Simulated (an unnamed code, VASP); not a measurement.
**Cross-check of WS2 (Tungstenite) between VASP and the unnamed code**

Aim: how closely do two programs agree when they are given the same cell, functional and k mesh? The cell comes out of the VASP series on this material, whose earlier steps may have relaxed, scaled or displaced it; both programs get it as it stands.

Calculated with the unnamed code; plane waves, with VASP 6.6.1 beside it; relaxation of cell and atoms at LDA and relaxation of cell and atoms at PBEsol.

## 1. Set-up

The structure is trigonal, space group R3m (No. 160). Conventional cell: a = 3.128 Å, b = 3.128 Å, c = 18.157 Å, α = 90.00°, β = 90.00°, γ = 120.00°. Nearest to W lie 6 S at 2.39 Å. S has 3 W at 2.39 Å nearest. Nearest to S lie 3 W at 2.39 Å. Farther neighbours and most contacts between anions are not listed.

## 2. The unnamed code: relaxation of cell and atoms, LDA

The unnamed code runs on its default PAW (the set named soft_2) files.

The relaxed volume is the usual yardstick between codes: its relative difference is about their pressure difference at one cell divided by the bulk modulus.

The input, input.yaml:

```yaml
crystal:
  lattice:
    - [1.5640443343, 0.9030014175, 6.0521989749]
    - [-1.5640443343, 0.9030014175, 6.0521989749]
    - [0.0, -1.8060028349, 6.0521989749]
  atoms:
    - { symbol: W, position: [0.9993439653, 0.9993439653, 0.9993439653] }
    - { symbol: S, position: [0.5800150023, 0.5800150023, 0.5800150023] }
    - { symbol: S, position: [0.7519410324, 0.7519410324, 0.7519410324] }
hamiltonian:
  xc: lda
  pseudopotentials: { kind: paw }
kpoints:
  mp_grid: { grid: [12, 12, 12] }
scf:
  occupations: { method: gaussian, width: 0.03 }
relax:
  f_tol: 0.01
  max_steps: 60
  cell: { stress_tol: 0.05 }
output:
  forces: true
  stress: true
```

On the command line:

```bash
dft run input.yaml --threads 4 --pin off --max-ram 9216MiB --backend cpu --events-out ev --progress --plain --runs-dir out
```

Numbers of over 12 decimals in the logs are rounded to 6 here.

Log:

```text
basis.fft_grid_basis auto: the FFT boxes are laid along the combinations [[1, 0, -1], [0, 1, -1], [0, 0, 1]] of the cell's own vectors, 3.128, 3.128 and 6.316 Å long. The dense box has 24×24×45 points. Along the cell's own vectors, as sized, it would have 45×45×45, 3.52 times as many. Of the 6 symmetry operations that the crystal satisfies within crystal.symmetry.tolerance (time reversal apart; of a slab, those that  [...]
Engine: dft, aarch64-unknown-linux-gnu
Pseudopotentials: kind: paw
Pseudopotential: W, paw, valence charge 14, recommended cutoff 420 eV (normal), W.paw
Pseudopotential: S, paw, valence charge 6, recommended cutoff 420 eV (normal), S.paw
Functional definition: SPW92
  exchange = slater_x
  correlation = pw_c
Crystal: 3 atoms, lattice volume = 51.286 Å³
Basis set: ecut = 420 eV, 999 PW (Γ), FFT grids on a1−a3, a2−a3, a3
Bands: 17, of which v1, the nominal top of the filled ones, is band 13 counted from 1 (12 counted from 0)
Symmetry: 6 space group operations
Space group: R3m (ITA 160), of the structure as read, at distance tolerance 3.7e-5 Å
k-points: 189 of 1728 (time reversal used)
Non-local potential: W, projectors of the file, l = 0: 3, l = 1: 2, l = 2: 2, l = 3: 1
Non-local potential: S, projectors of the file, l = 0: 2, l = 1: 2, l = 2: 2
PAW form: soft (Blöchl's): semilocal exchange-correlation on the pseudo side does not see the compensation charge
PAW frozen core: W, regenerated for the run's functional, and the local potential with it (the file was generated under x = pbe(κ = 0.804, μ = 0.219515), c = pbe(β = 0.066725))
PAW frozen core: S, regenerated for the run's functional, and the local potential with it (the file was generated under x = pbe(κ = 0.804, μ = 0.219515), c = pbe(β = 0.066725))
PAW one-centre angular grid: W, 590 points (default); XC on 64 Gauss nodes
PAW one-centre angular grid: S, 110 points (default); XC on 64 Gauss nodes
Initial density: superposition of atomic densities (neutral atoms: chi_scale 0, normalization atom), corrected by the library's trained network
Initial wavefunctions: pseudopotential atomic-orbital guess
Functional: x = slater, c = lda
SCF iter   1: F=—  HF=-11871.698301 eV  |F-HF|=—  |Δ(HF+E_count)|=         —  Δρ=9.99e-3  dr2=7.46e-2  ethr=1.77e-3  ⟨swp⟩=6.0  Hψ=18976  notcnv=0
preconditioner: auto → none  [insulator: Δε(μ)=0.876 eV  Ē_g=8.873 eV  σ=0.030 eV  W_gap=1.00  n_scr=16 (ndim 8)  ℏωp=22.0 eV  f_vac=0.010  D(μ)=0.00/eV (n_scr^D=0)  ε∞_Penn≈7.1]
SCF iter   2: F=—  HF=-11871.718722 eV  |F-HF|=—  |Δ(HF+E_count)|=   2.04e-2  Δρ=1.08e-2  dr2=2.03e-1  ethr=2.87e-4  ⟨swp⟩=3.7  Hψ=8016  notcnv=0  recentre
SCF iter   3: F=—  HF=-11871.686910 eV  |F-HF|=—  |Δ(HF+E_count)|=   3.18e-2  Δρ=4.61e-3  dr2=8.85e-3  ethr=2.87e-4  ⟨swp⟩=3.0  Hψ=5704  notcnv=0
SCF iter   4: F=—  HF=-11871.686031 eV  |F-HF|=—  |Δ(HF+E_count)|=   8.79e-4  Δρ=1.14e-3  dr2=3.13e-4  ethr=3.40e-5  ⟨swp⟩=2.3  Hψ=5040  notcnv=0
SCF iter   5: F=—  HF=-11871.686047 eV  |F-HF|=—  |Δ(HF+E_count)|=   1.59e-5  Δρ=1.34e-4  dr2=3.08e-6  ethr=1.20e-6  ⟨swp⟩=2.4  Hψ=4975  notcnv=0
SCF iter   6: F=—  HF=-11871.686048 eV  |F-HF|=—  |Δ(HF+E_count)|=   1.04e-6  Δρ=3.01e-5  dr2=2.02e-7  ethr=1.18e-8  ⟨swp⟩=2.0  Hψ=4940  notcnv=0
SCF iter   7: F=-11871.686048 eV  HF=-11871.686048 eV  |F-HF|=1.72e-8  |Δ(HF+E_count)|=  4.46e-10  Δρ=7.81e-6  dr2=2.57e-8  ethr=3.85e-10  ⟨swp⟩=5.0  Hψ=11302  notcnv=0
SCF 1 converged in 7 iterations: F = -11871.686048 eV  dr2 = 2.57e-8
  greatest PAW one-centre occupation: 1.000 electrons in one spin orbital (limit 2), on the W atom at site 0 (counted from 0), in its partial waves of l = 0
relax step   1: F+E_penalty+E_count = -11871.68604808 eV  Δ(F+E_penalty+E_count) = +0.000e0 eV  max|allowed force component| = 2.130e-3 eV/Å  Δτ_max = 0.0000 Å  P = +0.153 GPa  Ω = 51.286 Å³  (7 SCF iters, dr2 threshold 1.00e-7 eV, accepted)
[...]
relax step   2: F+E_penalty+E_count = -11871.68591852 eV  Δ(F+E_penalty+E_count) = +1.296e-4 eV  max|allowed force component| = 2.144e-2 eV/Å  Δτ_max = 0.0048 Å  P = -0.131 GPa  Ω = 51.523 Å³  energy of the carried Pulay correction = -3.948e-5 eV  (6 SCF iters, dr2 threshold 1.06e-7 eV, rejected (line search))
[...]
relax step   3: F+E_penalty+E_count = -11871.68608050 eV  Δ(F+E_penalty+E_count) = -3.241e-5 eV  max|allowed force component| = 2.884e-3 eV/Å  Δτ_max = 0.0020 Å  P = +0.017 GPa  Ω = 51.388 Å³  energy of the carried Pulay correction = -1.698e-5 eV  (6 SCF iters, accepted)
[...]
relax step   4: F+E_penalty+E_count = -11871.68609723 eV  Δ(F+E_penalty+E_count) = -1.674e-5 eV  max|allowed force component| = 2.877e-3 eV/Å  Δτ_max = 0.0000 Å  P = +0.017 GPa  Ω = 51.388 Å³  stress off target by 3.07e-2 GPa  SCF on the basis re-selected at this cell (its energy is not comparable with the rows above)  (8 SCF iters)
basis re-selected at this cell: Δ(F+E_penalty+E_count) = -1.674e-5 eV, ΔP = +0.000 GPa vs the last step (what re-selecting the basis moved, of the pressure what is left beyond the Pulay correction that the steps carried, after the strain that the cell walked since its last selection, with what the two solves' SCF thresholds leave and, on support functions, any second-order correction that the steps lacked; it is no m [...]
SCF converged after 8 iterations
Free energy (F): -11871.686097 eV
Harris-Foulkes:  -11871.686097 eV  (|F-HF|=3.64e-12)
Internal energy: -11871.686097 eV  (E = F + TS)
E sigma→0 (E₀):  -11871.686097 eV
Fermi energy:    12.574772 eV
--- Per-component energies (eV) ---
  E_band       = -178.485409
  E_kinetic    = 670.188929
  E_local      = -1700.603791  (includes V_loc(G=0)·N_el)
  E_nonlocal   = 65.326696
  E_hartree    = 672.772761
  E_xc         = -459.838215
  E_vxc        = -417.340491  (∫ρ·V_xc dr)
  E_paw        = -9447.474818  (= ΣΔE_a)
  E_vpaw       = -141.602208  (= ΣTr[D̂ρ^β])
  E_aug_tail   = -0.000065  (compensation charges beyond the density's cutoff)
  E_ewald      = -1672.647142
  E_core_change = 0.589548  (= ΣΔE_core)
  E_smearing   = -0.000000  (= −TS)
  E_closure    = 0.000000  (closes the sum)
  Σ components = -11871.686097   (vs F -11871.686097, Δ=0.00e0)
--- Forces (eV/Å), atoms counted from 1 ---
  atom   1  W      0.00000000    -0.00000000    -0.00069761
  atom   2  S     -0.00000000    -0.00000000    -0.00217654
  atom   3  S     -0.00000000     0.00000000     0.00287897
  max |Σ_I F_I| component: 4.81e-6 eV/Å
--- Stress (GPa, compression-positive) ---
        0.010278       0.000000      -0.000000
        0.000000       0.010278       0.000000
       -0.000000       0.000000       0.030704
  P = ⅓ Tr σ = 0.0171 GPa (0.171 kbar)
--- Relaxed structure (3 steps of the walk, 2 accepted, 1 SCFs on fresh bases) ---
  F+E_penalty+E_count = -11871.68609723 eV   max|allowed force component| = 2.877e-3 eV/Å   (the final SCF, on the basis selected at the relaxed cell)
  cell:  # Å, volume = 51.3882 Å³
    - [1.565003, 0.903555, 6.056790]
    - [-1.565003, 0.903555, 6.056790]
    - [0, -1.807110, 6.056790]
  atoms:
    - { symbol: W, position: [0.999342, 0.999342, 0.999342] }
    - { symbol: S, position: [0.580125, 0.580125, 0.580125] }
    - { symbol: S, position: [0.751833, 0.751833, 0.751833] }
```

Wall time 15 s (4 threads of Arm Neoverse V1, shared host); peak memory 0.5 GiB.

## 3. VASP: relaxation of cell and atoms, LDA

The same cell, functional (in two slightly different forms), mesh and smearing now go to VASP, with its own data sets and cutoff.

Lines of VASP's logs that name or quote its potential files are left out.

The input, INCAR:

```
SYSTEM = WS2
PREC = Accurate
ENCUT = 450
EDIFF = 1E-07
NELM = 100
ISMEAR = 0
SIGMA = 0.03
LREAL = .FALSE.
ALGO = Normal
GGA = CA
NBANDS = 15
LASPH = .TRUE.
LORBIT = 11
LWAVE = .FALSE.
LCHARG = .FALSE.
KPAR = 4
IBRION = 2
NSW = 50
ISIF = 3
EDIFFG = -0.002
```

The input, POSCAR:

```
WS2
1.0
    1.5640443343      0.9030014175      6.0521989749
   -1.5640443343      0.9030014175      6.0521989749
    0.0000000000     -1.8060028349      6.0521989749
W S
1 2
Direct
    0.9993439653      0.9993439653      0.9993439653
    0.5800150023      0.5800150023      0.5800150023
    0.7519410324      0.7519410324      0.7519410324
```

The input, KPOINTS:

```
Automatic mesh
0
Gamma
12 12 12
0 0 0
```

The projector-augmented-wave data sets are W and S (LDA family, release 64).

On the command line:

```bash
mpirun -np 4 vasp_std
```

Log:

```text
[banner, memory and clock lines left out]
running    4 mpi-ranks, on    1 nodes
 distrk:  each k-point on    1 cores,    4 groups
 distr:  one band on    1 cores,    1 groups

 POSCAR found type information on POSCAR W S
 POSCAR found :  2 types and       3 ions
 LDA part: xc-table for (Slater(with rela. corr.)+CA(PZ))
 , standard interpolation
 POSCAR, INCAR and KPOINTS ok, starting setup
 FFT: planning ... GRIDC
 FFT: planning ... GRID_SOFT
 FFT: planning ... GRID
 WAVECAR not read
 entering main loop
       N       E                     dE             d eps       ncg     rms          rms(c)
DAV:   1     0.656379917491E+02    0.65638E+02   -0.74710E+03  5718   0.938E+02
DAV:   2    -0.233250865654E+02   -0.88963E+02   -0.83729E+02  7484   0.205E+02
DAV:   3    -0.276406688006E+02   -0.43156E+01   -0.42826E+01  7462   0.461E+01
DAV:   4    -0.276890293523E+02   -0.48361E-01   -0.48345E-01  7189   0.543E+00
DAV:   5    -0.276899039176E+02   -0.87457E-03   -0.87449E-03  7833   0.707E-01    0.295E+01
DAV:   6    -0.265613681280E+02    0.11285E+01   -0.27637E+00  7866   0.120E+01    0.128E+01
DAV:   7    -0.264027530801E+02    0.15862E+00   -0.88893E-01  6090   0.754E+00    0.675E+00
DAV:   8    -0.263412202035E+02    0.61533E-01   -0.14147E-01  7343   0.319E+00    0.102E+00
DAV:   9    -0.263394905173E+02    0.17297E-02   -0.16761E-02  6958   0.966E-01    0.513E-01
DAV:  10    -0.263386207454E+02    0.86977E-03   -0.65247E-03  7385   0.506E-01    0.180E-01
DAV:  11    -0.263385408917E+02    0.79854E-04   -0.71687E-04  7119   0.185E-01    0.540E-02
DAV:  12    -0.263385388757E+02    0.20160E-05   -0.18696E-05  7777   0.348E-02    0.435E-02
DAV:  13    -0.263385359482E+02    0.29274E-05   -0.19847E-05  7238   0.270E-02    0.228E-02
DAV:  14    -0.263385359410E+02    0.71832E-08   -0.18141E-06  7665   0.928E-03    0.162E-02
DAV:  15    -0.263385358838E+02    0.57207E-07   -0.50900E-08  4851   0.183E-03
   1 F= -.26338536E+02 E0= -.26338536E+02  d E =-.263385E+02
 curvature:   0.00 expect dE= 0.000E+00 dE for cont linesearch  0.000E+00
 trial: gam= 0.00000 g(F)=  0.202E-06 g(S)=  0.853E-06 ort = 0.000E+00 (trialstep = 0.100E+01)
 search vector abs. value=  0.106E-05
 reached required accuracy - stopping structural energy minimisation
```

OUTCAR, selected parts (step 3):

```text
ion  position               nearest neighbor table
   1  0.999  0.999  0.999-   3 2.39   3 2.39   3 2.39   2 2.39   2 2.39   2 2.39
   2  0.580  0.580  0.580-   1 2.39   1 2.39   1 2.39
   3  0.752  0.752  0.752-   1 2.39   1 2.39   1 2.39

  LATTYP: Found a trigonal (rhomboedric) cell.
 ALAT       =     6.3159131305
 COS(alpha) =     0.8773533138

 Subroutine GETGRP returns: Found  6 space group operations
 (whereof  6 operations were pure point group operations)

The static configuration has the point symmetry C_3v.

 Found    189 irreducible k-points:

   k-points           NKPTS =    189   k-points in BZ     NKDIM =    189   number of bands    NBANDS=     15

   dimension x,y,z NGX =    48 NGY =   48 NGZ =   48
   dimension x,y,z NGXF=    96 NGYF=   96 NGZF=   96

   ENCUT  =  450.0 eV  33.07 Ry    5.75 a.u.  10.92 10.92 10.92*2*pi/ulx,y,z

   NELECT =      18.0000    total number of electrons

 k-points in reciprocal lattice and weights: Automatic mesh
   0.00000000  0.00000000  0.00000000       0.001
   0.08333333  0.00000000 -0.00000000       0.003
   0.16666667  0.00000000  0.00000000       0.003
   0.25000000  0.00000000  0.00000000       0.003
   0.33333333 -0.00000000  0.00000000       0.003
   0.41666667  0.00000000 -0.00000000       0.003
   0.50000000  0.00000000  0.00000000       0.002
   0.08333333  0.08333333 -0.00000000       0.003
   0.16666667  0.08333333  0.00000000       0.007
[...]
-0.41666667  0.50000000  0.41666667       0.003
   0.50000000  0.50000000  0.50000000       0.001

 average (electrostatic) potential at core
       1 -39.8160       2 -85.8033       3 -85.7964

 E-fermi :   6.8972

 k-point     1 :       0.0000    0.0000    0.0000
  band No.  band energies     occupation
    ...
      5       3.1604      2.00000
      6       4.4373      2.00000
      7       4.4373      2.00000
      8       5.3094      2.00000
      9       5.3548      2.00000
     10       8.9930      0.00000
     11       8.9930      0.00000
     12       9.3414      0.00000
     13       9.3414      0.00000
     14      11.6474      0.00000
    ...

 k-point     2 :       0.0833    0.0000   -0.0000
  band No.  band energies     occupation
    ...
      5       3.2861      2.00000
      6       3.9757      2.00000
      7       4.2407      2.00000
      8       5.2738      2.00000
      9       5.5673      2.00000
     10       8.8938      0.00000
     11       8.9973      0.00000
     12       9.1731      0.00000
     13       9.2747      0.00000
     14      12.2068      0.00000
    ...

 k-point     3 :       0.1667    0.0000    0.0000
  band No.  band energies     occupation
    ...
      5       3.1586      2.00000
      6       3.6339      2.00000
      7       3.7872      2.00000
      8       5.1931      2.00000
      9       5.4628      2.00000
     10       8.2539      0.00000
     11       8.9963      0.00000
     12       9.1731      0.00000
     13       9.7038      0.00000
     14      13.2885      0.00000
    ...

  Total        0.0040230      0.0040230      0.0045485     -0.0000000      0.0000000      0.0000000
  in kB        0.1256768      0.1256768      0.1420929     -0.0000000      0.0000000      0.0000000
  external PRESSURE =       0.1311489 kB  Pullay stress =       0.0000000 kB

  energy-cutoff  :      450.00
  volume of cell :       51.29
      direct lattice vectors                 reciprocal lattice vectors
     1.564044334  0.903001417  6.052198975     0.319684033  0.184569662  0.055076400
    -1.564044334  0.903001417  6.052198975    -0.319684033  0.184569662  0.055076400
     0.000000000 -1.806002835  6.052198975     0.000000000 -0.369139325  0.055076400

 POSITION                                       TOTAL-FORCE (eV/Angst)
 -----------------------------------------------------------------------------------
      0.00000      0.00000     18.14469         0.000000     -0.000000     -0.001520
      0.00000      0.00000     10.53110         0.000000      0.000000      0.000159
      0.00000      0.00000     13.65269         0.000000      0.000000      0.001361
 -----------------------------------------------------------------------------------
    total drift:                               -0.000000      0.000000      0.000058

  FREE ENERGIE OF THE ION-ELECTRON SYSTEM (eV)
  ---------------------------------------------------
  free  energy   TOTEN  =       -26.3385358838 eV

  energy  without entropy=      -26.3385358838  energy(sigma->0) =      -26.33853588

 reached required accuracy - stopping structural energy minimisation

 total charge
# of ion       s       p       d       tot
------------------------------------------
    1        0.578   0.739   4.355   5.673
    2        1.360   2.361   0.000   3.720
    3        1.359   2.362   0.000   3.721
--------------------------------------------------
tot          3.297   5.462   4.355  13.114

[... 3 further parts left out ...]
```

CONTCAR:

```
WS2
   1.00000000000000
     1.5640443342999999    0.9030014175000000    6.0521989748999996
    -1.5640443342999999    0.9030014175000000    6.0521989748999996
     0.0000000000000000   -1.8060028348999999    6.0521989748999996
  W               S
     1     2
Direct
     0.9993439652999996    0.9993439652999996    0.9993439652999996
     0.5800150023000015    0.5800150023000015    0.5800150023000015
     0.7519410323999978    0.7519410323999978    0.7519410323999978
```

This run has no spin polarisation, although W can carry a moment. The data set W keeps the semicore shell frozen, which is cheaper and a little less accurate.

## 4. Side by side

Known differences besides the PAW data sets themselves: the two LDA forms differ slightly; both relaxations stop at a tolerance, which leaves soft axes loose, and VASP keeps its plane-wave basis; the data sets hold 26 valence electrons in the unnamed code (default PAW (the set named soft_2) files) and 18 in VASP; the cutoff is 420 eV in the unnamed code and 450 eV in VASP; the unnamed code makes its cores anew for this functional, VASP keeps those of its LDA data sets; the unnamed code adds a Pulay correction to the stress that steers its cell, VASP none. Total energies have different zeros and are not compared.

Both answers:

| quantity | unnamed code | VASP | difference |
| --- | --- | --- | --- |
| volume (Å³) | 51.39 | 51.29 | +0.20 % |
| edge a after relaxation, in the typed setting (Å) | 6.321 | 6.316 | +0.07 % |

The walks stopped with 0.02 GPa left in the unnamed code and 0.01 GPa in VASP; each walk ends within a tolerance, so the volume difference is uncertain by about these residues over the bulk modulus, most in soft cells.

(Part 1 of 2 ends here.)

[Lines on the potential files, build, host, timing and source positions are cut from VASP's logs without a mark.]

[Logs are printed without paths, hosts, clocks, repeated set-up lines and the standing remarks that a program may print on its own settings, such as how far it seeks lower states.]

[Hosts, paths, dates, database ids (printed as entryN), source tags and the programs' standing remarks are cut or masked in the printed files.]
